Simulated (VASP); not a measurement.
# CsGdO3 (Pm-3m) in VASP: a series of runs

The runs below take CsGdO3 through single point, with PBEsol+U.

Everything below comes from runs of VASP 6.6.1. Logs are shortened: lines on timing, memory, paths and dates and some standing lists are left out, and cuts for length are marked.

**1. The cell of the first run**

It takes space group Pm-3m (No. 221, cubic). Conventional cell: a = 4.545 Å, b = 4.545 Å, c = 4.545 Å, α = 90.00°, β = 90.00°, γ = 90.00°. Within 4.2 Å of Cs (site symmetry m-3m) lie 12 O at 3.21 Å and 8 Gd at 3.94 Å. Gd (site symmetry m-3m) has 6 O at 2.27 Å within 3.0 Å. O (site symmetry 4/mmm) has 2 Gd at 2.27 Å within 3.0 Å.

**2. Single point, PBEsol+U, collinear spin, ferromagnetic start**

Contents of INCAR:

```
SYSTEM = CsGdO3
PREC     = Accurate       ! precision mode
ENCUT    = 520            ! plane-wave cutoff, eV
EDIFF    = 1E-6           ! SCF threshold, eV
ISMEAR   = -1             ! smearing method
SIGMA    = 0.05           ! smearing width, eV
LREAL    = .FALSE.        ! projectors in reciprocal space
LASPH    = .TRUE.         ! aspherical terms in the spheres
NELM     = 150            ! most SCF steps
ALGO     = Normal         ! electronic algorithm
ISIF     = 2              ! what is computed and relaxed
LWAVE    = .FALSE.        ! write WAVECAR
LCHARG   = .FALSE.        ! write CHGCAR
ISPIN    = 2              ! spin polarisation
MAGMOM   = 0 4.9 0 0 0    ! initial moments
LORBIT   = 11             ! projections on sites
LMAXMIX  = 6              ! l up to which the mixer works
LDAU     = .TRUE.         ! DFT+U
LDAUTYPE = 2            
LDAUL    = -1 3 -1        ! shell
LDAUU    = 0 6 0          ! U, eV
LDAUJ    = 0 0 0        
LDAUPRINT= 1            
GGA      = PS             ! functional
NBANDS   = 34             ! bands
```

Contents of KPOINTS:

```
regular mesh
0
G
  5 5 5
  0 0 0
```

Contents of POSCAR:

```
CsGdO3
1.0
    4.5454550000      0.0000000000      0.0000000000
    0.0000000000      4.5454550000      0.0000000000
    0.0000000000      0.0000000000      4.5454550000
Cs Gd O
1 1 3
Direct
    0.0000000000      0.0000000000      0.0000000000
    0.5000000000      0.5000000000      0.5000000000
    0.5000000000      0.5000000000      0.0000000000
    0.5000000000      0.0000000000      0.5000000000
    0.0000000000      0.5000000000      0.5000000000
```

Potentials or basis: VASP PAW PBE potentials, release 64 (Cs_sv, Gd, O).

Launch:

```console
$ cat potpaw_PBE.64/Cs_sv/POTCAR potpaw_PBE.64/Gd/POTCAR potpaw_PBE.64/O/POTCAR > POTCAR
$ mpirun -np 1 vasp_std > vasp.out
```

OUTCAR:

```text
SYSTEM = CsGdO3
   PREC = Accurate
   ENCUT = 520
   EDIFF = 1E-6
   ISMEAR = -1
   LREAL = .FALSE.
   LASPH = .TRUE.
   NELM = 150
   ISIF = 2
   ISPIN = 2
   LORBIT = 11
   GGA = PS

 ion  position               nearest neighbor table
   1  0.000  0.000  0.000-
   2  0.500  0.500  0.500-   3 2.27   4 2.27   5 2.27   3 2.27   4 2.27   5 2.27
   3  0.500  0.500  0.000-   2 2.27   2 2.27
   4  0.500  0.000  0.500-   2 2.27   2 2.27
   5  0.000  0.500  0.500-   2 2.27   2 2.27

  LATTYP: Found a simple cubic cell.
 ALAT       =     4.5454550000

  Lattice vectors:

 A1 = (   4.5454550000,   0.0000000000,   0.0000000000)
 A2 = (   0.0000000000,   4.5454550000,   0.0000000000)
 A3 = (   0.0000000000,   0.0000000000,   4.5454550000)

Analysis of symmetry for initial positions (statically):
=====================================================================
 Subroutine PRICEL returns:
 Original cell was already a primitive cell.

 Routine SETGRP: Setting up the symmetry group for a
 simple cubic supercell.

 Subroutine GETGRP returns: Found 48 space group operations
 (whereof 48 operations were pure point group operations)
 out of a pool of 48 trial point group operations.

The static configuration has the point symmetry O_h .

Analysis of symmetry for dynamics (positions and initial velocities):
=====================================================================
 Subroutine PRICEL returns:
 Original cell was already a primitive cell.

 Routine SETGRP: Setting up the symmetry group for a
 simple cubic supercell.

 Subroutine GETGRP returns: Found 48 space group operations
 (whereof 48 operations were pure point group operations)
 out of a pool of 48 trial point group operations.

The dynamic configuration has the point symmetry O_h .

Analysis of structural, dynamic, and magnetic symmetry:
=====================================================================
 Subroutine PRICEL returns:
 Original cell was already a primitive cell.

 Routine SETGRP: Setting up the symmetry group for a
 simple cubic supercell.

 Subroutine GETGRP returns: Found 48 space group operations
 (whereof 48 operations were pure point group operations)
 out of a pool of 48 trial point group operations.

The overall configuration has the point symmetry O_h .

 Subroutine INISYM returns: Found 48 space group operations
 (whereof 48 operations are pure point group operations),
 and found     1 'primitive' translations

----------------------------------------------------------------------------------------

                                     Primitive cell

  volume of cell :      93.9144

  direct lattice vectors                    reciprocal lattice vectors
     4.545455000  0.000000000  0.000000000     0.219999978  0.000000000  0.000000000
     0.000000000  4.545455000  0.000000000     0.000000000  0.219999978  0.000000000
     0.000000000  0.000000000  4.545455000     0.000000000  0.000000000  0.219999978

  length of vectors
     4.545455000  4.545455000  4.545455000     0.219999978  0.219999978  0.219999978

  position of ions in fractional coordinates (direct lattice)
     0.000000000  0.000000000  0.000000000
     0.500000000  0.500000000  0.500000000
     0.500000000  0.500000000  0.000000000
     0.500000000  0.000000000  0.500000000
     0.000000000  0.500000000  0.500000000

  ion indices of the primitive-cell ions
   primitive index   ion index
                 1           1
                 2           2
                 3           3
                 4           4
[... 89 lines left out ...]
   AEXX    =    0.0000 exact exchange contribution
   IVDW    =     0    specifies the selected vdW correction
   LEPSILON=     F    determine dielectric tensor
   LRPA    =     F    only Hartree local field effects (RPA)
 spin polarized calculation
  energy-cutoff  :      520.00
  volume of cell :       93.91
 maximum number of plane-waves:      2542
 NGX is ok and might be reduce to    36
   NGX = 17   NGY = 17   NGZ = 17

atom =   2  type =  2  l = 3

 onsite density matrix

spin component  1

  0.9885  0.0000 -0.0023  0.0000  0.0000  0.0000 -0.0000
  0.0000  0.9900  0.0000  0.0000  0.0000  0.0000 -0.0000
 -0.0023  0.0000  0.9897 -0.0000 -0.0000 -0.0000  0.0000
  0.0000  0.0000 -0.0000  0.9867  0.0000  0.0000  0.0000
  0.0000  0.0000 -0.0000  0.0000  0.9897  0.0000  0.0023
  0.0000  0.0000 -0.0000  0.0000  0.0000  0.9915 -0.0000
 -0.0000 -0.0000  0.0000  0.0000  0.0023 -0.0000  0.9885

spin component  2

  0.0136 -0.0000  0.0065 -0.0000 -0.0000 -0.0000  0.0000
 -0.0000  0.0001  0.0000 -0.0000  0.0000 -0.0000  0.0000
  0.0065  0.0000  0.0102  0.0000 -0.0000  0.0000 -0.0000
 -0.0000 -0.0000  0.0000  0.0187  0.0000 -0.0000  0.0000
 -0.0000  0.0000 -0.0000  0.0000  0.0102 -0.0000 -0.0065
 -0.0000 -0.0000  0.0000 -0.0000 -0.0000  0.0052 -0.0000
  0.0000  0.0000 -0.0000  0.0000 -0.0065 -0.0000  0.0136

 occupancies and eigenvectors

  o =  0.0001  v =  0.0000  0.0000  0.0000  0.0000  0.0000  0.0000  0.0000  0.0000 -1.0000 -0.0000 -0.0000  0.0000  0.0000  0.0000      0.0000  0.0000  0.0000  0.0000  0.0000  0.0000  0.0000  0.0000  0.0000  0.0000  0.0000  0.0000  0.0000  0.0000
  o =  0.0052  v =  0.0000  0.0000  0.0000  0.0000  0.0000  0.0000  0.0000  0.6124  0.0000 -0.7906  0.0000 -0.0000  0.0000 -0.0000      0.0000  0.0000  0.0000  0.0000  0.0000  0.0000  0.0000  0.0000  0.0000  0.0000  0.0000  0.0000  0.0000  0.0000
  o =  0.0052  v =  0.0000  0.0000  0.0000  0.0000  0.0000  0.0000  0.0000  0.0000  0.0000 -0.0000 -0.0000  0.7906  0.0000  0.6124      0.0000  0.0000  0.0000  0.0000  0.0000  0.0000  0.0000  0.0000  0.0000  0.0000  0.0000  0.0000  0.0000  0.0000
  o =  0.0052  v =  0.0000  0.0000  0.0000  0.0000  0.0000  0.0000  0.0000 -0.0000  0.0000  0.0000  0.0000 -0.0000  1.0000 -0.0000      0.0000  0.0000  0.0000  0.0000  0.0000  0.0000  0.0000  0.0000  0.0000  0.0000  0.0000  0.0000  0.0000  0.0000
  o =  0.0187  v =  0.0000  0.0000  0.0000  0.0000  0.0000  0.0000  0.0000 -0.0000 -0.0000  0.0000  1.0000 -0.0000 -0.0000  0.0000      0.0000  0.0000  0.0000  0.0000  0.0000  0.0000  0.0000  0.0000  0.0000  0.0000  0.0000  0.0000  0.0000  0.0000
  o =  0.0187  v =  0.0000  0.0000  0.0000  0.0000  0.0000  0.0000  0.0000  0.7906 -0.0000  0.6124 -0.0000 -0.0000  0.0000  0.0000      0.0000  0.0000  0.0000  0.0000  0.0000  0.0000  0.0000  0.0000  0.0000  0.0000  0.0000  0.0000  0.0000  0.0000
  o =  0.0187  v =  0.0000  0.0000  0.0000  0.0000  0.0000  0.0000  0.0000  0.0000  0.0000  0.0000  0.0000  0.6124 -0.0000 -0.7906      0.0000  0.0000  0.0000  0.0000  0.0000  0.0000  0.0000  0.0000  0.0000  0.0000  0.0000  0.0000  0.0000  0.0000
  o =  0.9867  v =  0.0000 -0.0000 -0.0000  0.0002 -0.6124  0.0000  0.7906  0.0000  0.0000  0.0000  0.0000  0.0000  0.0000  0.0000      0.0000  0.0000  0.0000  0.0000  0.0000  0.0000  0.0000  0.0000  0.0000  0.0000  0.0000  0.0000  0.0000  0.0000
  o =  0.9867  v = -0.7906  0.0000 -0.6124  0.0000  0.0000  0.0000 -0.0000  0.0000  0.0000  0.0000  0.0000  0.0000  0.0000  0.0000      0.0000  0.0000  0.0000  0.0000  0.0000  0.0000  0.0000  0.0000  0.0000  0.0000  0.0000  0.0000  0.0000  0.0000
  o =  0.9867  v =  0.0000  0.0000 -0.0000 -1.0000 -0.0001  0.0000  0.0002  0.0000  0.0000  0.0000  0.0000  0.0000  0.0000  0.0000      0.0000  0.0000  0.0000  0.0000  0.0000  0.0000  0.0000  0.0000  0.0000  0.0000  0.0000  0.0000  0.0000  0.0000
  o =  0.9900  v =  0.0000  1.0000  0.0000  0.0000  0.0000 -0.0000  0.0000  0.0000  0.0000  0.0000  0.0000  0.0000  0.0000  0.0000      0.0000  0.0000  0.0000  0.0000  0.0000  0.0000  0.0000  0.0000  0.0000  0.0000  0.0000  0.0000  0.0000  0.0000
  o =  0.9915  v =  0.0000  0.0000  0.0000  0.0000 -0.0000  1.0000 -0.0000  0.0000  0.0000  0.0000  0.0000  0.0000  0.0000  0.0000      0.0000  0.0000  0.0000  0.0000  0.0000  0.0000  0.0000  0.0000  0.0000  0.0000  0.0000  0.0000  0.0000  0.0000
  o =  0.9915  v =  0.0000 -0.0000  0.0000  0.0000  0.7906  0.0000  0.6124  0.0000  0.0000  0.0000  0.0000  0.0000  0.0000  0.0000      0.0000  0.0000  0.0000  0.0000  0.0000  0.0000  0.0000  0.0000  0.0000  0.0000  0.0000  0.0000  0.0000  0.0000
  o =  0.9915  v = -0.6124  0.0000  0.7906 -0.0000 -0.0000 -0.0000  0.0000  0.0000  0.0000  0.0000  0.0000  0.0000  0.0000  0.0000      0.0000  0.0000  0.0000  0.0000  0.0000  0.0000  0.0000  0.0000  0.0000  0.0000  0.0000  0.0000  0.0000  0.0000

 number of electron      45.0000010 magnetization       4.9999984

 Free energy of the ion-electron system (eV)
  ---------------------------------------------------
  ext. energy  EPLUGINS =         0.00000000
  ---------------------------------------------------
  free energy    TOTEN  =       -37.45120315 eV

  energy without entropy =      -37.40425988  energy(sigma->0) =      -37.42773152

 E-fermi :   0.2440     XC(G=0): -10.0078

 val. band max:        0.2437101634   @ k =   0.2000   0.2000   0.2000
 cond. band min:       0.2790264682   @ k =   0.2000   0.2000   0.2000
 fundamental gap:      0.0353163048
 Fermi energy:         0.2439736498

 spin component 1

 k-point     1 :       0.0000    0.0000    0.0000
  band No.  band energies     occupation
      1     -41.7966      1.00000
      2     -19.3486      1.00000
      3     -19.3486      1.00000
      4     -19.3486      1.00000
      5     -18.7278      1.00000
      6     -15.0165      1.00000
[... 359 lines left out ...]
     33       8.6714      0.00000
     34      10.5924      0.00000
 Fermi energy:         0.2439736498

 spin component 2

 k-point     1 :       0.0000    0.0000    0.0000
  band No.  band energies     occupation
      1     -38.7023      1.00000
      2     -18.7600      1.00000
      3     -17.2577      1.00000
      4     -17.2577      1.00000
      5     -17.2577      1.00000
      6     -15.9606      1.00000
[... 359 lines left out ...]
     33       9.0133      0.00000
     34      10.5889      0.00000

------------------------ aborting loop because EDIFF is reached ----------------------------------------

  FORCE on cell =-STRESS in cart. coord.  units (eV):
  Direction    XX          YY          ZZ          XY          YZ          ZX
  --------------------------------------------------------------------------------------
  -------------------------------------------------------------------------------------
  Total       -0.4005078     -0.4005078     -0.4005078      0.0000000      0.0000000      0.0000000
  in kB       -6.8326548     -6.8326548     -6.8326548      0.0000000      0.0000000      0.0000000
  external PRESSURE =      -6.8326548 kB  Pullay stress =       0.0000000 kB

 VOLUME and BASIS-vectors are now :
 -----------------------------------------------------------------------------
  energy-cutoff  :      520.00
  volume of cell :       93.91
      direct lattice vectors                 reciprocal lattice vectors
     4.545455000  0.000000000  0.000000000     0.219999978  0.000000000  0.000000000
     0.000000000  4.545455000  0.000000000     0.000000000  0.219999978  0.000000000
     0.000000000  0.000000000  4.545455000     0.000000000  0.000000000  0.219999978

 POSITION                                       TOTAL-FORCE (eV/Angst)
 -----------------------------------------------------------------------------------
      0.00000      0.00000      0.00000         0.000000      0.000000      0.000000
      2.27273      2.27273      2.27273         0.000000      0.000000      0.000000
      2.27273      2.27273      0.00000         0.000000      0.000000      0.000000
      2.27273      0.00000      2.27273         0.000000      0.000000      0.000000
      0.00000      2.27273      2.27273         0.000000      0.000000      0.000000
 -----------------------------------------------------------------------------------
    total drift:                                0.000000      0.000000      0.000000

  FREE ENERGIE OF THE ION-ELECTRON SYSTEM (eV)
  ---------------------------------------------------
  free  energy   TOTEN  =       -37.4512031542 eV

  energy  without entropy=      -37.4042598836  energy(sigma->0) =      -37.42773152

 total charge

# of ion       s       p       d       f       tot
--------------------------------------------------
    1        1.847   4.688   0.048   0.000   6.583
    2        2.037   5.649   0.518   6.987  15.191
    3        1.578   3.286   0.000   0.000   4.864
    4        1.578   3.286   0.000   0.000   4.864
    5        1.578   3.286   0.000   0.000   4.864
--------------------------------------------------
tot          8.619  20.195   0.566   6.987  36.367

 magnetization (x)

# of ion       s       p       d       f       tot
--------------------------------------------------
    1        0.001  -0.018   0.005   0.000  -0.012
    2       -0.000  -0.099   0.079   6.849   6.830
    3       -0.008  -0.555   0.000   0.000  -0.563
    4       -0.008  -0.555   0.000   0.000  -0.563
    5       -0.008  -0.555   0.000   0.000  -0.563
--------------------------------------------------
tot         -0.025  -1.781   0.084   6.849   5.127
```

Run time: 6.4 min. Hardware: 1 thread of Intel Xeon Platinum 8488C (Sapphire Rapids), shared host; peak memory 0.28 GiB.

Results:

```
Free energy                                           : -37.4512 eV
Pressure                                              : -0.7 GPa
Band gap on the k mesh                                : zero (filled and empty bands overlap)
Net moment                                            : 5.00 μB per cell
Site moments                                          : Cs -0.01; Gd +6.83; O -0.56 μB
Valence electrons inside the program's atomic spheres : Cs 6.58; Gd 15.19; O 4.86
```

Levels at points of the mesh, in eV from the Fermi level:
Spin up:
| k point | band 21 | band 22 | band 23 | band 24 | band 25 | band 26 | band 27 | band 28 | band 29 | band 30 |
| --- | --- | --- | --- | --- | --- | --- | --- | --- | --- | --- |
| (0.00, 0.00, 0.00) | -0.35 | -0.19 | -0.19 | -0.19 | 0.45 | 0.45 | 0.45 | 5.05 | 5.05 | 5.05 |
Spin down:
```csv
k point,band 17,band 18,band 19,band 20,band 21,band 22,band 23,band 24
"(0.00, 0.00, 0.00)",-1.10,-0.72,-0.72,-0.72,5.69,5.69,5.69,5.75
```

Eigenvalues of the final occupation matrices:
```csv
site,spin,trace,eigenvalues
site 2 f,1,6.92,0.99 0.99 0.99 0.99 0.99 0.99 0.99
site 2 f,2,0.07,0.00 0.01 0.01 0.01 0.02 0.02 0.02
```

Caveat: the PAW data sets were made with another functional, which shifts forces and pressure a little; spin-orbit coupling is left out, which moves the levels of the heavy elements; a cell with one magnetic atom can't hold antiferromagnetic order, which such compounds often take. The state reached can hang on the start; a lower one may exist.

[end of part 1 of 2]

The gap in the log of VASP goes by the Fermi energy; the results here count the filled bands.